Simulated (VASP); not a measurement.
# TePd (P6_3/mmc) in VASP: notebook

TePd is run at these levels: PBEsol; tasks: single point, relaxation of shape and atoms at fixed volume.

Program: VASP 6.6.1. These are calculated values, not measurements. Logs are shortened: lines on timing, memory, paths and dates and some standing lists are left out, and cuts for length are marked.

## Step 1: The cell of the first run

It takes space group P6_3/mmc (No. 194, hexagonal). Conventional cell: a = 4.198 Å, b = 4.198 Å, c = 5.674 Å, α = 90.00°, β = 90.00°, γ = 120.00°. Within 3.8 Å of Te (site symmetry -6m2) lie 6 Pd at 2.81 Å and 6 Te at 3.73 Å. Pd (site symmetry -3m) has 6 Te at 2.81 Å and 2 Pd at 2.84 Å within 3.7 Å.

## Step 2: Single point, PBEsol (21.65 Å³/atom)

File INCAR:

```
SYSTEM = TePd
PREC = Accurate ; ENCUT = 520
EDIFF = 1E-7 ; ISMEAR = 0
SIGMA = 0.1 ; LREAL = .False.
LASPH = .True. ; NELM = 80
ALGO = Normal ; ISIF = 2
LWAVE = .False. ; LCHARG = .False.
GGA = PS ; NBANDS = 24
```

File KPOINTS:

```
Automatic mesh
0
Gamma
  12 12 8
  0 0 0
```

File POSCAR:

```
TePd
1.0
    4.1981239173      0.0000000000      0.0000000000
   -2.0990619586      3.6356819606      0.0000000000
    0.0000000000      0.0000000000      5.6735807726
Te Pd
2 2
Direct
    0.3333333333      0.6666666667      0.2500000000
    0.6666666667      0.3333333333      0.7500000000
    0.0000000000      0.0000000000      0.0000000000
    0.0000000000      0.0000000000      0.5000000000
```

Potentials or basis: VASP PAW PBE potentials, release 64 (Te, Pd).

On the command line:

```console
$ cat potpaw_PBE.64/Te/POTCAR potpaw_PBE.64/Pd/POTCAR > POTCAR
$ mpirun -np 1 vasp_std > vasp.out
```

OUTCAR:

```text
SYSTEM = TePd
   PREC = Accurate
   ENCUT = 520
   EDIFF = 1E-7
   ISMEAR = 0
   LREAL = .False.
   LASPH = .True.
   NELM = 80
   ISIF = 2
   GGA = PS

 ion  position               nearest neighbor table
   1  0.333  0.667  0.250-   3 2.81   4 2.81   3 2.81   4 2.81   3 2.81   4 2.81
   2  0.667  0.333  0.750-   3 2.81   4 2.81   3 2.81   4 2.81   3 2.81   4 2.81
   3  0.000  0.000  0.000-   1 2.81   2 2.81   1 2.81   2 2.81   2 2.81   1 2.81   4 2.84   4 2.84

   4  0.000  0.000  0.500-   1 2.81   2 2.81   1 2.81   2 2.81   2 2.81   1 2.81   3 2.84   3 2.84

  LATTYP: Found a hexagonal cell.
 ALAT       =     4.1981239173
 C/A-ratio  =     1.3514562420

  Lattice vectors:

 A1 = (   4.1981239173,   0.0000000000,   0.0000000000)
 A2 = (  -2.0990619586,   3.6356819606,   0.0000000000)
 A3 = (   0.0000000000,   0.0000000000,   5.6735807726)

Analysis of symmetry for initial positions (statically):
=====================================================================
 Subroutine PRICEL returns:
 Original cell was already a primitive cell.

 Routine SETGRP: Setting up the symmetry group for a
 hexagonal supercell.

 Subroutine GETGRP returns: Found 24 space group operations
 (whereof 12 operations were pure point group operations)
 out of a pool of 24 trial point group operations.

The static configuration has the point symmetry D_3d.
 The point group associated with its full space group is D_6h.

Analysis of symmetry for dynamics (positions and initial velocities):
=====================================================================
 Subroutine PRICEL returns:
 Original cell was already a primitive cell.

 Routine SETGRP: Setting up the symmetry group for a
 hexagonal supercell.

 Subroutine GETGRP returns: Found 24 space group operations
 (whereof 12 operations were pure point group operations)
 out of a pool of 24 trial point group operations.

The dynamic configuration has the point symmetry D_3d.
 The point group associated with its full space group is D_6h.

 Subroutine INISYM returns: Found 24 space group operations
 (whereof 12 operations are pure point group operations),
 and found     1 'primitive' translations

----------------------------------------------------------------------------------------

                                     Primitive cell

  volume of cell :      86.5961

  direct lattice vectors                    reciprocal lattice vectors
     4.198123917  0.000000000  0.000000000     0.238201640  0.137525781  0.000000000
    -2.099061959  3.635681961  0.000000000     0.000000000  0.275051561  0.000000000
     0.000000000  0.000000000  5.673580773     0.000000000  0.000000000  0.176255532

  length of vectors
     4.198123917  4.198123917  5.673580773     0.275051561  0.275051561  0.176255532

  position of ions in fractional coordinates (direct lattice)
     0.333333333  0.666666667  0.250000000
     0.666666667  0.333333333  0.750000000
     0.000000000  0.000000000  0.000000000
     0.000000000  0.000000000  0.500000000

  ion indices of the primitive-cell ions
   primitive index   ion index
                 1           1
                 2           2
                 3           3
                 4           4

----------------------------------------------------------------------------------------

 KPOINTS: Automatic mesh

Automatic generation of k-mesh.
 Grid dimensions read from file:
 generate k-points for:   12   12    8

 Generating k-lattice:

  Cartesian coordinates                     Fractional coordinates (reciprocal lattice)
     0.019850137  0.011460482  0.000000000     0.083333333  0.000000000  0.000000000
     0.000000000  0.022920963  0.000000000     0.000000000  0.083333333  0.000000000
     0.000000000  0.000000000  0.022031942     0.000000000  0.000000000  0.125000000

  Length of vectors
     0.022920963  0.022920963  0.022031942

  Shift w.r.t. Gamma in fractional coordinates (k-lattice)
     0.000000000  0.000000000  0.000000000

 Subroutine IBZKPT returns following result:
 ===========================================

 Found     95 irreducible k-points:

 Following reciprocal coordinates:
            Coordinates               Weight
  0.000000  0.000000  0.000000      1.000000
  0.083333 -0.000000  0.000000      6.000000
  0.166667 -0.000000  0.000000      6.000000
  0.250000 -0.000000  0.000000      6.000000
  0.333333 -0.000000  0.000000      6.000000
  0.416667 -0.000000  0.000000      6.000000
[... 16 lines left out ...]
  0.250000 -0.000000  0.125000     12.000000
  0.333333 -0.000000  0.125000     12.000000
 [... further k-points ...]
   k-points           NKPTS =     95   k-points in BZ     NKDIM =     95   number of bands    NBANDS=     24
   number of dos      NEDOS =    301   number of ions     NIONS =      4
   total plane-waves  NPLWV =  43008
   dimension x,y,z NGX =    32 NGY =   32 NGZ =   42
   dimension x,y,z NGXF=    64 NGYF=   64 NGZF=   84
   ions per type =               2   2
   NGX,Y,Z   is equivalent  to a cutoff of  12.67, 12.67, 12.31 a.u.
   NGXF,Y,Z  is equivalent  to a cutoff of  25.34, 25.34, 24.61 a.u.
 SYSTEM =  TePd
   PREC   = accura    normal or accurate (medium, high low for compatibility)
   ISTART =      0    job   : 0-new  1-cont  2-samecut
   ICHARG =      2    charge: 1-file 2-atom 10-const
   ISPIN  =      1    spin polarized calculation?
   LNONCOLLINEAR =      F non collinear calculations
   LSORBIT =      F    spin-orbit coupling
   LASPH  =      T    aspherical Exc in radial PAW
   ENCUT  =  520.0 eV  38.22 Ry    6.18 a.u.   7.81  7.81 10.55*2*pi/ulx,y,z
   NELM   =     80;   NELMIN=  2; NELMDL= -5     # of ELM steps
   EDIFF  = 0.1E-06   stopping-criterion for ELM
   LREAL  =      F    real-space projection
   EDIFFG = 0.1E-05   stopping-criterion for IOM
   NSW    =      0    number of steps for IOM
   IBRION =     -1    ionic relax: 0-MD 1-quasi-New 2-CG
   NFREE  =      0    steps in history (QN), initial steepest desc. (CG)
   ISIF   =      2    stress and relaxation
   ISYM   =      2    0-nonsym 1-usesym 2-fastsym
   POTIM  = 0.5000    time-step for ionic-motion
   TEBEG  =    0.0;   TEEND  =   0.0 temperature during run
   PSTRESS=    0.0 pullay stress
   NELECT =      32.0000    total number of electrons
   NUPDOWN=      -1.0000    fix difference up-down
   EMIN   =  10.00;   EMAX   =-10.00  energy-range for DOS
   EFERMI =   0.00;   METHOD = LEGACY
   ISMEAR =     0;   SIGMA  =   0.10  broadening in eV -4-tet -1-fermi 0-gaus
   EFERMI_NEDOS =   21; number of points for ismear=-14 and -15
   IALGO  =     38    algorithm
   IMIX   =      4    mixing-type and parameters
     AMIX     =   0.40;   BMIX     =  1.00
     AMIX_MAG =   1.60;   BMIX_MAG =  1.00
  volume/ion in A,a.u.               =      21.65       146.09
  Fermi-wavevector in a.u.,A,eV,Ry     =   1.174786  2.220023 18.777696  1.380122
  Thomas-Fermi vector in A             =   2.311177
   LORBIT       =      0    0 simple, 1 ext, 2 COOP (PROOUT), +10 PAW based schemes
   GGA     = PS    functional components
   LHFCALC =     F    Hartree Fock is set to
   AEXX    =    0.0000 exact exchange contribution
   IVDW    =     0    specifies the selected vdW correction
   LEPSILON=     F    determine dielectric tensor
   LRPA    =     F    only Hartree local field effects (RPA)
 non-spin polarized calculation
 Gauss-broadening in eV      SIGMA  =   0.10
  energy-cutoff  :      520.00
  volume of cell :       86.60
 maximum number of plane-waves:      2374
 NGX is ok and might be reduce to    32
   NGX = 15   NGY = 15   NGZ = 21

 number of electron      31.9999988 magnetization

 Free energy of the ion-electron system (eV)
  ---------------------------------------------------
  ext. energy  EPLUGINS =         0.00000000
  ---------------------------------------------------
  free energy    TOTEN  =       -20.48969037 eV

  energy without entropy =      -20.47665982  energy(sigma->0) =      -20.48317510

 E-fermi :   8.7041     XC(G=0): -11.1682

 val. band max:        8.6970657070   @ k =   0.3333   0.3333   0.1250
 cond. band min:       8.7208136941   @ k =   0.0833   0.0833   0.5000
 fundamental gap:      0.0237479871
 Fermi energy:         8.7041125421

 k-point     1 :       0.0000    0.0000    0.0000
  band No.  band energies     occupation
      1      -4.6168      2.00000
      2      -2.3016      2.00000
      3       2.3684      2.00000
      4       3.4049      2.00000
      5       3.4049      2.00000
      6       4.3433      2.00000
[... 16 lines left out ...]
     23      16.6852      0.00000
     24      16.6852      0.00000

 k-point     2 :       0.0833   -0.0000    0.0000
  band No.  band energies     occupation
      1      -4.5559      2.00000
      2      -2.3244      2.00000
      3       2.4533      2.00000
      4       3.4284      2.00000
      5       3.4663      2.00000
      6       4.3216      2.00000
[... 16 lines left out ...]
     23      15.8443      0.00000
     24      16.1955      0.00000

 k-point     3 :       0.1667   -0.0000    0.0000
  band No.  band energies     occupation
      1      -4.3786      2.00000
      2      -2.3893      2.00000
      3       2.7025      2.00000
      4       3.4908      2.00000
      5       3.6373      2.00000
      6       4.1982      2.00000
[... 16 lines left out ...]
     23      14.9030      0.00000
     24      15.4092      0.00000

 k-point     4 :       0.2500   -0.0000    0.0000
  band No.  band energies     occupation
      1      -4.1023      2.00000
      2      -2.4899      2.00000
      3       3.0952      2.00000
      4       3.5671      2.00000
      5       3.6406      2.00000
      6       3.9868      2.00000
[... 16 lines left out ...]
     23      14.9146      0.00000
     24      15.9157      0.00000

 k-point     5 :       0.3333   -0.0000    0.0000
  band No.  band energies     occupation
      1      -3.7604      2.00000
      2      -2.6234      2.00000
      3       2.9871      2.00000
      4       3.5725      2.00000
      5       3.6226      2.00000
      6       4.2676      2.00000
[... 16 lines left out ...]
     23      15.7551      0.00000
     24      17.0508      0.00000

 k-point     6 :       0.4167   -0.0000    0.0000
  band No.  band energies     occupation
      1      -3.4068      2.00000
      2      -2.7970      2.00000
      3       2.4507      2.00000
      4       3.6430      2.00000
      5       3.9624      2.00000
      6       4.4254      2.00000
[... 16 lines left out ...]
     23      16.9424      0.00000
     24      18.1129      0.00000
[... 379 lines left out ...]
 k-point    21 :       0.0833   -0.0000    0.1250
  band No.  band energies     occupation
      1      -4.4976      2.00000
      2      -2.4644      2.00000
      3       2.6325      2.00000
      4       3.4814      2.00000
      5       3.5492      2.00000
      6       4.3947      2.00000
[... 16 lines left out ...]
     23      15.3523      0.00000
     24      16.0249      0.00000

 k-point    22 :       0.1667   -0.0000    0.1250
  band No.  band energies     occupation
      1      -4.3235      2.00000
      2      -2.5027      2.00000
      3       2.7664      2.00000
      4       3.5411      2.00000
      5       3.7943      2.00000
      6       4.2590      2.00000
[... 16 lines left out ...]
     23      14.8458      0.00000
     24      15.5235      0.00000

 k-point    23 :       0.2500   -0.0000    0.1250
  band No.  band energies     occupation
      1      -4.0532      2.00000
      2      -2.5690      2.00000
      3       2.9938      2.00000
      4       3.6136      2.00000
      5       3.7143      2.00000
      6       4.1765      2.00000
[... 16 lines left out ...]
     23      15.3857      0.00000
     24      15.8644      0.00000

 k-point    24 :       0.3333   -0.0000    0.1250
  band No.  band energies     occupation
      1      -3.7206      2.00000
      2      -2.6690      2.00000
      3       2.9383      2.00000
      4       3.4192      2.00000
      5       3.6655      2.00000
      6       4.4700      2.00000
[... 16 lines left out ...]
     23      15.7773      0.00000
     24      16.9381      0.00000

 [... further k-points ...]

------------------------ aborting loop because EDIFF is reached ----------------------------------------

  FORCE on cell =-STRESS in cart. coord.  units (eV):
  Direction    XX          YY          ZZ          XY          YZ          ZX
  --------------------------------------------------------------------------------------
  -------------------------------------------------------------------------------------
  Total       -1.7543651     -1.7543651     -1.7205625     -0.0000000     -0.0000000      0.0000000
  in kB      -32.4587786    -32.4587786    -31.8333733     -0.0000000     -0.0000000      0.0000000
  external PRESSURE =     -32.2503102 kB  Pullay stress =       0.0000000 kB

 VOLUME and BASIS-vectors are now :
 -----------------------------------------------------------------------------
  energy-cutoff  :      520.00
  volume of cell :       86.60
      direct lattice vectors                 reciprocal lattice vectors
     4.198123917  0.000000000  0.000000000     0.238201640  0.137525781  0.000000000
    -2.099061959  3.635681961  0.000000000     0.000000000  0.275051561  0.000000000
     0.000000000  0.000000000  5.673580773     0.000000000  0.000000000  0.176255532

 POSITION                                       TOTAL-FORCE (eV/Angst)
 -----------------------------------------------------------------------------------
     -0.00000      2.42379      1.41840         0.000000     -0.000000      0.000000
      2.09906      1.21189      4.25519        -0.000000      0.000000      0.000000
      0.00000      0.00000      0.00000        -0.000000      0.000000      0.000000
      0.00000      0.00000      2.83679        -0.000000      0.000000      0.000000
 -----------------------------------------------------------------------------------
    total drift:                                0.000000     -0.000000      0.000000

  FREE ENERGIE OF THE ION-ELECTRON SYSTEM (eV)
  ---------------------------------------------------
  free  energy   TOTEN  =       -20.4896903725 eV

  energy  without entropy=      -20.4766598237  energy(sigma->0) =      -20.48317510
```

Run time: 3.3 min. Hardware: 1 thread of Intel Xeon 8259CL, shared host; peak memory 0.32 GiB.

What came out:

```
Free energy            : -20.4897 eV
Pressure               : -3.2 GPa
Band gap on the k mesh : zero (bands 16 and 17 overlap by 1.30 eV)
```

Caveat: the cell stands under tension; the PAW data sets were made with another functional, which shifts forces and pressure a little; spin-orbit coupling is left out, which moves the levels of the heavy elements.

## Step 3: Single point, PBEsol (22.28 Å³/atom)

This run uses another cell than the first one, of 22.28 Å³/atom.

File INCAR:

```
  PREC = Accurate
  ENCUT = 520
  EDIFF = 1E-7
  ISMEAR = 0
  SIGMA = 0.1
  LREAL = False
  LASPH = True
  NELM = 80
  ALGO = Normal
  ISIF = 2
  LWAVE = False
  LCHARG = False
  GGA = PS
  NBANDS = 24
```

File KPOINTS:

```
Automatic mesh
0
Gamma
  12 12 8
```

File POSCAR:

```
TePd
1.0
    4.2349843245      0.0000000000      0.0000000000
   -2.1174921622      3.6676040096      0.0000000000
    0.0000000000      0.0000000000      5.7376331311
Te Pd
2 2
Direct
    0.3333333333      0.6666666667      0.2500000000
    0.6666666667      0.3333333333      0.7500000000
    0.0000000000      0.0000000000      0.0000000000
    0.0000000000      0.0000000000      0.5000000000
```

Potentials or basis: VASP PAW PBE potentials, release 64 (Te, Pd).

On the command line:

```console
$ cat potpaw_PBE.64/Te/POTCAR potpaw_PBE.64/Pd/POTCAR > POTCAR
$ mpirun -np 1 vasp_std > vasp.out
```

Run time: 3.9 min. Hardware: 1 thread of Intel Xeon 8259CL, shared host; peak memory 0.34 GiB.

The run converged. Its results:

| Property | Result |
| --- | --- |
| Free energy | -20.4179 eV |
| Pressure | -5.9 GPa |
| Band gap on the k mesh | zero (bands 16 and 17 overlap by 1.27 eV) |

Levels at points of the mesh, in eV from the Fermi level:
| k point | band 13 | band 14 | band 15 | band 16 | band 17 | band 18 | band 19 | band 20 |
| --- | --- | --- | --- | --- | --- | --- | --- | --- |
| (0.00, 0.00, 0.00) | -1.04 | -1.04 | -0.19 | 0.47 | 1.66 | 1.66 | 2.37 | 2.91 |
| (0.50, 0.00, 0.00) | -2.10 | -1.98 | -1.94 | -1.55 | 0.83 | 2.10 | 3.86 | 3.95 |
| (0.00, 0.00, 0.50) | -1.77 | -1.77 | 0.80 | 0.80 | 0.80 | 0.80 | 4.32 | 4.32 |
| (0.50, 0.00, 0.50) | -2.41 | -2.41 | -0.37 | -0.37 | 0.38 | 0.38 | 3.33 | 3.33 |

Caveat: the cell stands under tension; the PAW data sets were made with another functional, which shifts forces and pressure a little; spin-orbit coupling is left out, which moves the levels of the heavy elements.

## Step 4: Relaxation of shape and atoms at fixed volume, PBEsol (23.12 Å³/atom)

This run uses another cell than the first one, of 23.12 Å³/atom.

File INCAR:

```
SYSTEM = TePd
PREC     = Accurate       ! precision mode
ENCUT    = 600            ! plane-wave cutoff, eV
EDIFF    = 1E-7           ! SCF threshold, eV
ISMEAR   = 0              ! smearing method
SIGMA    = 0.1            ! smearing width, eV
LREAL    = .False.        ! projectors in reciprocal space
LASPH    = .True.         ! aspherical terms in the spheres
NELM     = 60             ! most SCF steps
ALGO     = Fast           ! electronic algorithm
ISIF     = 4              ! what is computed and relaxed
LWAVE    = .False.        ! write WAVECAR
LCHARG   = .False.        ! write CHGCAR
GGA      = PS             ! functional
IBRION   = 2              ! ionic algorithm
NSW      = 50             ! ionic steps
EDIFFG   = -0.01          ! ionic threshold
```

File KPOINTS:

```
Automatic mesh
0
Gamma
  12 12 8
  0 0 0
```

File POSCAR:

```
TePd
1.0
    4.2875982063      0.0000000000      0.0000000000
   -2.1437991032      3.7131689679      0.0000000000
    0.0000000000      0.0000000000      5.8089153637
Te Pd
2 2
Direct
    0.3333333333      0.6666666667      0.2500000000
    0.6666666667      0.3333333333      0.7500000000
    0.0000000000      0.0000000000      0.0000000000
    0.0000000000      0.0000000000      0.5000000000
```

On the command line:

```console
$ cat potpaw_PBE.64/Te/POTCAR potpaw_PBE.64/Pd/POTCAR > POTCAR
$ mpirun -np 1 vasp_std > vasp.out
```

Wall time 7.1 min (1 thread of Oxide Virtual Turin-like, shared host); peak memory 0.35 GiB.

The run converged. Its results:

```yaml
Free_energy: -20.2641 eV
Pressure_after_relaxing: -8.7 GPa
Band_gap_on_the_k_mesh: zero (bands 16 and 17 overlap by 1.22 eV)
```

Final structure:
```yaml
crystal:
  lattice:
    - [4.28760, 0.00000, 0.00000]
    - [-2.14380, 3.71317, 0.00000]
    - [0.00000, 0.00000, 5.80892]
  atoms:
    - { symbol: Te, position: [0.33333, 0.66667, 0.25000] }
    - { symbol: Te, position: [0.66667, 0.33333, 0.75000] }
    - { symbol: Pd, position: [0.00000, 0.00000, 0.00000] }
    - { symbol: Pd, position: [0.00000, 0.00000, 0.50000] }
```

Levels at points of the mesh, in eV from the Fermi level:
```tsv
k point	band 13	band 14	band 15	band 16	band 17	band 18	band 19	band 20
(0.00, 0.00, 0.00)	-0.98	-0.98	-0.17	0.45	1.58	1.58	2.45	2.67
(0.50, 0.00, 0.00)	-1.97	-1.85	-1.83	-1.52	0.80	1.99	3.85	3.96
(0.00, 0.00, 0.50)	-1.70	-1.70	0.77	0.77	0.77	0.77	4.22	4.22
(0.50, 0.00, 0.50)	-2.26	-2.26	-0.33	-0.33	0.34	0.34	3.29	3.29
```

Caveat: the PAW data sets were made with another functional, which shifts forces and pressure a little; spin-orbit coupling is left out, which moves the levels of the heavy elements.

## Step 5: The runs side by side

```tsv
task	cell	cutoff (eV)	gap on the mesh (eV)	pressure (GPa)
single point	a = 4.198, b = 4.198, c = 5.674 Å, angles 90.0, 90.0, 120.0°, 4 atoms	520	none	-3.2
single point	a = 4.235, b = 4.235, c = 5.738 Å, angles 90.0, 90.0, 120.0°, 4 atoms	520	none	-5.9
relaxation of shape and atoms at fixed volume	relaxed from a = 4.288, b = 4.288, c = 5.809 Å, angles 90.0, 90.0, 120.0°, 4 atoms	600	none	-8.7
```

Alike in all rows: level PBEsol; potentials or basis VASP PAW PBE potentials, release 64 (Te, Pd); no spin polarisation; k mesh 12 × 12 × 8; smearing gaussian 0.1 eV.

Caveats: the PAW data sets were made with another functional, which shifts forces and pressure a little; spin-orbit coupling is left out, which moves the levels of the heavy elements; the cell stands under tension (at least some runs).

Absolute energies hang on the potentials; compare differences alone.

The gap in the log of VASP goes by the Fermi energy; the results here count the filled bands.